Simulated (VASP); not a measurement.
# PbSe (Clausthalite): the relaxed cell at several levels

Aim: relax PbSe (Clausthalite) at several levels and hold each cell against experiment. The levels: PBE, LDA, r2SCAN and PBE + D3(BJ). LASPH is on for some levels and off for others; the table marks which. The start is a cell from a database of measured crystal structures.

Program: VASP 6.6.1. Level of theory: PBE; plane waves and PAW (Pb_d, Se), in the first sound run; inputs show where later runs differ. Results are calculated unless marked as measured.

### 1. The structure

Before any relaxation, the start is as follows. Symmetry: Fm-3m, No. 225, cubic system. The conventional cell has a = 6.121 Å, b = 6.121 Å, c = 6.121 Å, α = 90.00°, β = 90.00°, γ = 90.00°. Nearest to Pb lie 6 Se at 3.06 Å. Nearest to Se lie 6 Pb at 3.06 Å. Farther neighbours and most contacts between anions are not listed.

### 2. Relaxation with PBE

The start need not lie at this functional's minimum. ISIF = 3 frees volume, shape and positions, and EDIFFG sets the threshold on forces and stress at which the search stops. PBE, the usual starting point, adds the gradient of the density.

Contents of INCAR:

```
SYSTEM = PbSe
PREC = Accurate
ENCUT = 520
EDIFF = 1E-06
NELM = 100
ISMEAR = -1
SIGMA = 0.05
LREAL = .FALSE.
ALGO = Normal
GGA = PE
NBANDS = 16
LORBIT = 11
LWAVE = .FALSE.
LCHARG = .FALSE.
KPAR = 2
IBRION = 2
NSW = 60
ISIF = 3
EDIFFG = -0.01
```

Contents of POSCAR:

```
PbSe
1.0
    0.0000000000      3.0606500000      3.0606500000
    3.0606500000      0.0000000000      3.0606500000
    3.0606500000      3.0606500000      0.0000000000
Pb Se
1 1
Direct
    0.0000000000      0.0000000000      0.0000000000
    0.5000000000      0.5000000000      0.5000000000
```

Contents of KPOINTS:

```
Automatic mesh
0
Gamma
6 6 6
0 0 0
```

PAW data sets: Pb_d and Se (PBE family, release 64).

The run is started by

```bash
mpirun -np 2 vasp_std
```

The program printed:

```text
[banner, memory and clock lines left out]
running    2 mpi-ranks, on    1 nodes
 distrk:  each k-point on    1 cores,    2 groups
 distr:  one band on    1 cores,    1 groups

 POSCAR found type information on POSCAR PbSe
 POSCAR found :  2 types and       2 ions
 LDA part: xc-table for (Slater+PW92), standard interpolation
 POSCAR, INCAR and KPOINTS ok, starting setup
 FFT: planning ... GRIDC
 FFT: planning ... GRID_SOFT
 FFT: planning ... GRID
 WAVECAR not read
 entering main loop
       N       E                     dE             d eps       ncg     rms          rms(c)
DAV:   1     0.150521995112E+03    0.15052E+03   -0.97100E+03   512   0.129E+03
DAV:   2     0.215114551659E+01   -0.14837E+03   -0.14418E+03   552   0.329E+02
DAV:   3    -0.823501915543E+01   -0.10386E+02   -0.10349E+02   664   0.865E+01
DAV:   4    -0.845894381301E+01   -0.22392E+00   -0.22387E+00   640   0.153E+01
DAV:   5    -0.846773762756E+01   -0.87938E-02   -0.87937E-02   736   0.274E+00    0.277E+00
DAV:   6    -0.818322681196E+01    0.28451E+00   -0.74492E-01   792   0.609E+00    0.158E+00
DAV:   7    -0.817847286239E+01    0.47539E-02   -0.11882E-01   616   0.175E+00    0.866E-01
DAV:   8    -0.818180438341E+01   -0.33315E-02   -0.13163E-02   624   0.129E+00    0.170E-01
DAV:   9    -0.818136224164E+01    0.44214E-03   -0.27623E-03   792   0.526E-01    0.520E-02
DAV:  10    -0.818143252629E+01   -0.70285E-04   -0.21571E-04   632   0.896E-02    0.173E-02
DAV:  11    -0.818143906376E+01   -0.65375E-05   -0.47587E-05   712   0.731E-02    0.683E-03
DAV:  12    -0.818143911775E+01   -0.53998E-07   -0.24843E-06   632   0.124E-02
   1 F= -.81814391E+01 E0= -.81810672E+01  d E =-.818144E+01
 curvature:   0.00 expect dE= 0.000E+00 dE for cont linesearch  0.000E+00
 trial: gam= 0.00000 g(F)=  0.149E-59 g(S)=  0.511E-01 ort = 0.000E+00 (trialstep = 0.100E+01)
 search vector abs. value=  0.511E-01
 bond charge predicted
       N       E                     dE             d eps       ncg     rms          rms(c)
DAV:   1    -0.883912761511E+01   -0.65769E+00   -0.20982E+01   632   0.796E+01    0.423E+00
DAV:   2    -0.829681709933E+01    0.54231E+00   -0.11005E+00   664   0.169E+01    0.161E+00
DAV:   3    -0.819798395981E+01    0.98833E-01   -0.42281E-01   656   0.997E+00    0.281E-01
DAV:   4    -0.819856373002E+01   -0.57977E-03   -0.96282E-03   552   0.988E-01    0.122E-01
DAV:   5    -0.819859503080E+01   -0.31301E-04   -0.22105E-03   680   0.623E-01    0.520E-02
DAV:   6    -0.819853446693E+01    0.60564E-04   -0.30859E-04   672   0.303E-01    0.890E-03
DAV:   7    -0.819853582837E+01   -0.13614E-05   -0.57165E-06   632   0.240E-02    0.403E-03
DAV:   8    -0.819853883786E+01   -0.30095E-05   -0.27093E-06   608   0.166E-02    0.131E-03
DAV:   9    -0.819853887842E+01   -0.40561E-07   -0.39311E-07   408   0.935E-03
   2 F= -.81985389E+01 E0= -.81984488E+01  d E =-.170998E-01
 trial-energy change:   -0.017100  1 .order   -0.018000   -0.051100    0.015100
 step:   0.7569(harm=  0.7719)  dis= 0.00000  next Energy=    -8.200387 (dE=-0.189E-01)
 bond charge predicted
       N       E                     dE             d eps       ncg     rms          rms(c)
DAV:   1    -0.823912178815E+01   -0.40583E-01   -0.11683E+00   632   0.172E+01    0.105E+00
DAV:   2    -0.820575066547E+01    0.33371E-01   -0.64323E-02   664   0.424E+00    0.387E-01
DAV:   3    -0.820026344195E+01    0.54872E-02   -0.23591E-02   664   0.237E+00    0.752E-02
DAV:   4    -0.820034222859E+01   -0.78787E-04   -0.55978E-04   544   0.223E-01    0.274E-02
DAV:   5    -0.820035194739E+01   -0.97188E-05   -0.70926E-05   704   0.108E-01    0.135E-02
DAV:   6    -0.820035352304E+01   -0.15757E-05   -0.59874E-06   616   0.335E-02    0.198E-03
DAV:   7    -0.820035258186E+01    0.94118E-06   -0.39450E-07   352   0.663E-03
   3 F= -.82003526E+01 E0= -.82002267E+01  d E =-.189135E-01
 curvature:  -0.38 expect dE=-0.152E-05 dE for cont linesearch -0.152E-05
 trial: gam=-0.00871 g(F)=  0.140E-59 g(S)=  0.394E-05 ort = 0.449E-03 (trialstep = 0.951E+00)
 search vector abs. value=  0.404E-09
 reached required accuracy - stopping structural energy minimisation
```

Elapsed: 9.2 s, on 2 MPI ranks of Intel Xeon Platinum 8488C (Sapphire Rapids), shared host; peak memory 0.35 GiB; 18 s of CPU time.

The logs omit lines about the potential files and the build; timing stands in the text.

Parts of OUTCAR (step 2):

```text
ion  position               nearest neighbor table
   1  0.000  0.000  0.000-   2 3.06   2 3.06   2 3.06   2 3.06   2 3.06   2 3.06
   2  0.500  0.500  0.500-   1 3.06   1 3.06   1 3.06   1 3.06   1 3.06   1 3.06

  LATTYP: Found a face centered cubic cell.
 ALAT       =     6.1213000000

 Subroutine GETGRP returns: Found 48 space group operations
 (whereof 48 operations were pure point group operations)

The static configuration has the point symmetry O_h .

 Found     16 irreducible k-points:

   k-points           NKPTS =     16   k-points in BZ     NKDIM =     16   number of bands    NBANDS=     16

   dimension x,y,z NGX =    32 NGY =   32 NGZ =   32
   dimension x,y,z NGXF=    64 NGYF=   64 NGZF=   64

   ENCUT  =  520.0 eV  38.22 Ry    6.18 a.u.   8.05  8.05  8.05*2*pi/ulx,y,z

   NELECT =      20.0000    total number of electrons

 k-points in reciprocal lattice and weights: Automatic mesh
   0.00000000  0.00000000  0.00000000       0.005
   0.16666667  0.00000000  0.00000000       0.037
   0.33333333  0.00000000  0.00000000       0.037
   0.50000000  0.00000000  0.00000000       0.019
   0.16666667  0.16666667  0.00000000       0.028
   0.33333333  0.16666667  0.00000000       0.111
   0.50000000  0.16666667  0.00000000       0.111
  -0.33333333  0.16666667  0.00000000       0.111
  -0.16666667  0.16666667  0.00000000       0.056
[...]
-0.33333333  0.33333333  0.16666667       0.111
  -0.33333333  0.50000000  0.16666667       0.056

 average (electrostatic) potential at core
       1 -92.8164       2 -53.2664

 E-fermi :   4.6985

 k-point     1 :       0.0000    0.0000    0.0000
  band No.  band energies     occupation
    ...
      6      -8.7046      2.00000
      7      -1.8600      2.00000
      8       2.8388      2.00000
      9       2.8388      2.00000
     10       2.8388      2.00000
     11       9.1244      0.00000
     12       9.1244      0.00000
     13       9.1244      0.00000
     14      11.1283      0.00000
     15      11.1283      0.00000
    ...

 k-point     2 :       0.1667    0.0000    0.0000
  band No.  band energies     occupation
    ...
      6      -8.5146      2.00000
      7      -2.4205      2.00000
      8       2.9061      2.00000
      9       2.9061      2.00000
     10       3.2137      2.00000
     11       7.6273      0.00000
     12       8.1570      0.00000
     13       8.1570      0.00000
     14      10.9215      0.00000
     15      11.6832      0.00000
    ...

 k-point     3 :       0.3333    0.0000    0.0000
  band No.  band energies     occupation
    ...
      6      -8.0494      2.00000
      7      -3.4819      2.00000
      8       3.0878      2.00000
      9       3.0878      2.00000
     10       3.8869      2.00000
     11       5.8941      0.00000
     12       6.8567      0.00000
     13       6.8567      0.00000
     14      11.6390      0.00000
     15      13.0995      0.00000
    ...

  Total        0.0073812      0.0073812      0.0073812      0.0000000      0.0000000     -0.0000000
  in kB        0.1970284      0.1970284      0.1970284      0.0000000      0.0000000     -0.0000000
  external PRESSURE =       0.1970284 kB  Pullay stress =       0.0000000 kB

  energy-cutoff  :      520.00
  volume of cell :       60.02
      direct lattice vectors                 reciprocal lattice vectors
     0.000000000  3.107606728  3.107606728    -0.160895520  0.160895520  0.160895520
     3.107606728  0.000000000  3.107606728     0.160895520 -0.160895520  0.160895520
     3.107606728  3.107606728 -0.000000000     0.160895520  0.160895520 -0.160895520

 POSITION                                       TOTAL-FORCE (eV/Angst)
 -----------------------------------------------------------------------------------
      0.00000      0.00000      0.00000        -0.000000      0.000000     -0.000000
      3.10761      3.10761      3.10761         0.000000     -0.000000      0.000000
 -----------------------------------------------------------------------------------
    total drift:                                0.000000     -0.000000     -0.000000

  FREE ENERGIE OF THE ION-ELECTRON SYSTEM (eV)
  ---------------------------------------------------
  free  energy   TOTEN  =        -8.2003525819 eV

  energy  without entropy=       -8.2001008657  energy(sigma->0) =       -8.20022672

 reached required accuracy - stopping structural energy minimisation

 total charge
# of ion       s       p       d       tot
------------------------------------------
    1        1.477   0.512   9.837  11.826
    2        1.466   2.321   0.015   3.801
--------------------------------------------------
tot          2.942   2.833   9.852  15.627

[... 3 further parts left out ...]
```

CONTCAR:

```
PbSe
   1.00000000000000
     0.0000000000000000    3.1076067276575010    3.1076067276575010
     3.1076067276575010    0.0000000000000000    3.1076067276575010
     3.1076067276575010    3.1076067276575010   -0.0000000000000000
  Pb              Se
     1     1
Direct
     0.0000000000000000    0.0000000000000000    0.0000000000000000
     0.5000000000000000    0.5000000000000000    0.5000000000000000
```

The gap is read on the k-mesh alone, so it is an upper bound where the band edges lie off the mesh. The run keeps the 48 symmetry operations of its start, so it cannot find a distortion of lower symmetry.

Relaxation path:

```
step  energy less that of the first step (eV)  largest force (eV/Å)  pressure (GPa)  volume (Å³)
   1                                   0.0000                0.0000            2.35        57.34
   2                                  -0.0171                0.0000           -0.65        60.90
   3                                  -0.0189                0.0000            0.02        60.02
```

```
conventional cell, symmetrised  before  after  change
                         a (Å)   6.121  6.215  +1.5 %
                         b (Å)   6.121  6.215  +1.5 %
                         c (Å)   6.121  6.215  +1.5 %
              volume (Å³/atom)   28.67  30.01  +4.7 %
```

The relaxed structure:

```cif
data_structure
_symmetry_space_group_name_H-M 'P 1'
_symmetry_Int_Tables_number 1
_cell_length_a 4.3948
_cell_length_b 4.3948
_cell_length_c 4.3948
_cell_angle_alpha 60.000
_cell_angle_beta 60.000
_cell_angle_gamma 60.000
_cell_volume 60.02
loop_
_atom_site_label
_atom_site_type_symbol
_atom_site_fract_x
_atom_site_fract_y
_atom_site_fract_z
_atom_site_occupancy
Pb1 Pb 0.00000 0.00000 0.00000 1
Se2 Se 0.50000 0.50000 0.50000 1
```

This step gave:

| Quantity | Value |
| --- | --- |
| electrons | 20 |
| bands | 16 |
| irreducible k-points | 16 |
| symmetry operations | 48 |
| free energy (TOTEN) | -8.200 eV |
| energy at zero smearing | -8.200 eV |
| Fermi energy | 4.699 eV |
| pressure | 0.01970 GPa |
| metallic | no |
| valence top at k | 0.5, 0, 0 |
| conduction bottom at k | 0.5, 0, 0 |
| least direct gap at k | 0.5, 0, 0 |
| SCF cycles over all ionic steps | 28 |
| gap on the k-mesh | 0.4356 eV |
| least direct gap on the k-mesh | 0.4356 eV |

It ends with forces that vanish by symmetry and a pressure of 0.02 GPa. The volume lies +4.7 % from that of the database's start. The conventional cell has a = 6.215 Å.

(Continued in part 2 of 2.)

[Lines on the potential files, build, host, timing and source positions are cut from VASP's logs without a mark.]

[Logs are printed without paths, hosts, clocks, repeated set-up lines and the standing remarks that a program may print on its own settings, such as how far it seeks lower states.]

[Hosts, paths, dates, database ids (printed as entryN), source tags and the programs' standing remarks are cut or masked in the printed files.]

[A measured line is paired with the nearest computed mode of its activity, which favours agreement.]

[In band tables of VASP the shares of atoms and orbitals are scaled to a sum of 1 inside the atoms' spheres.]
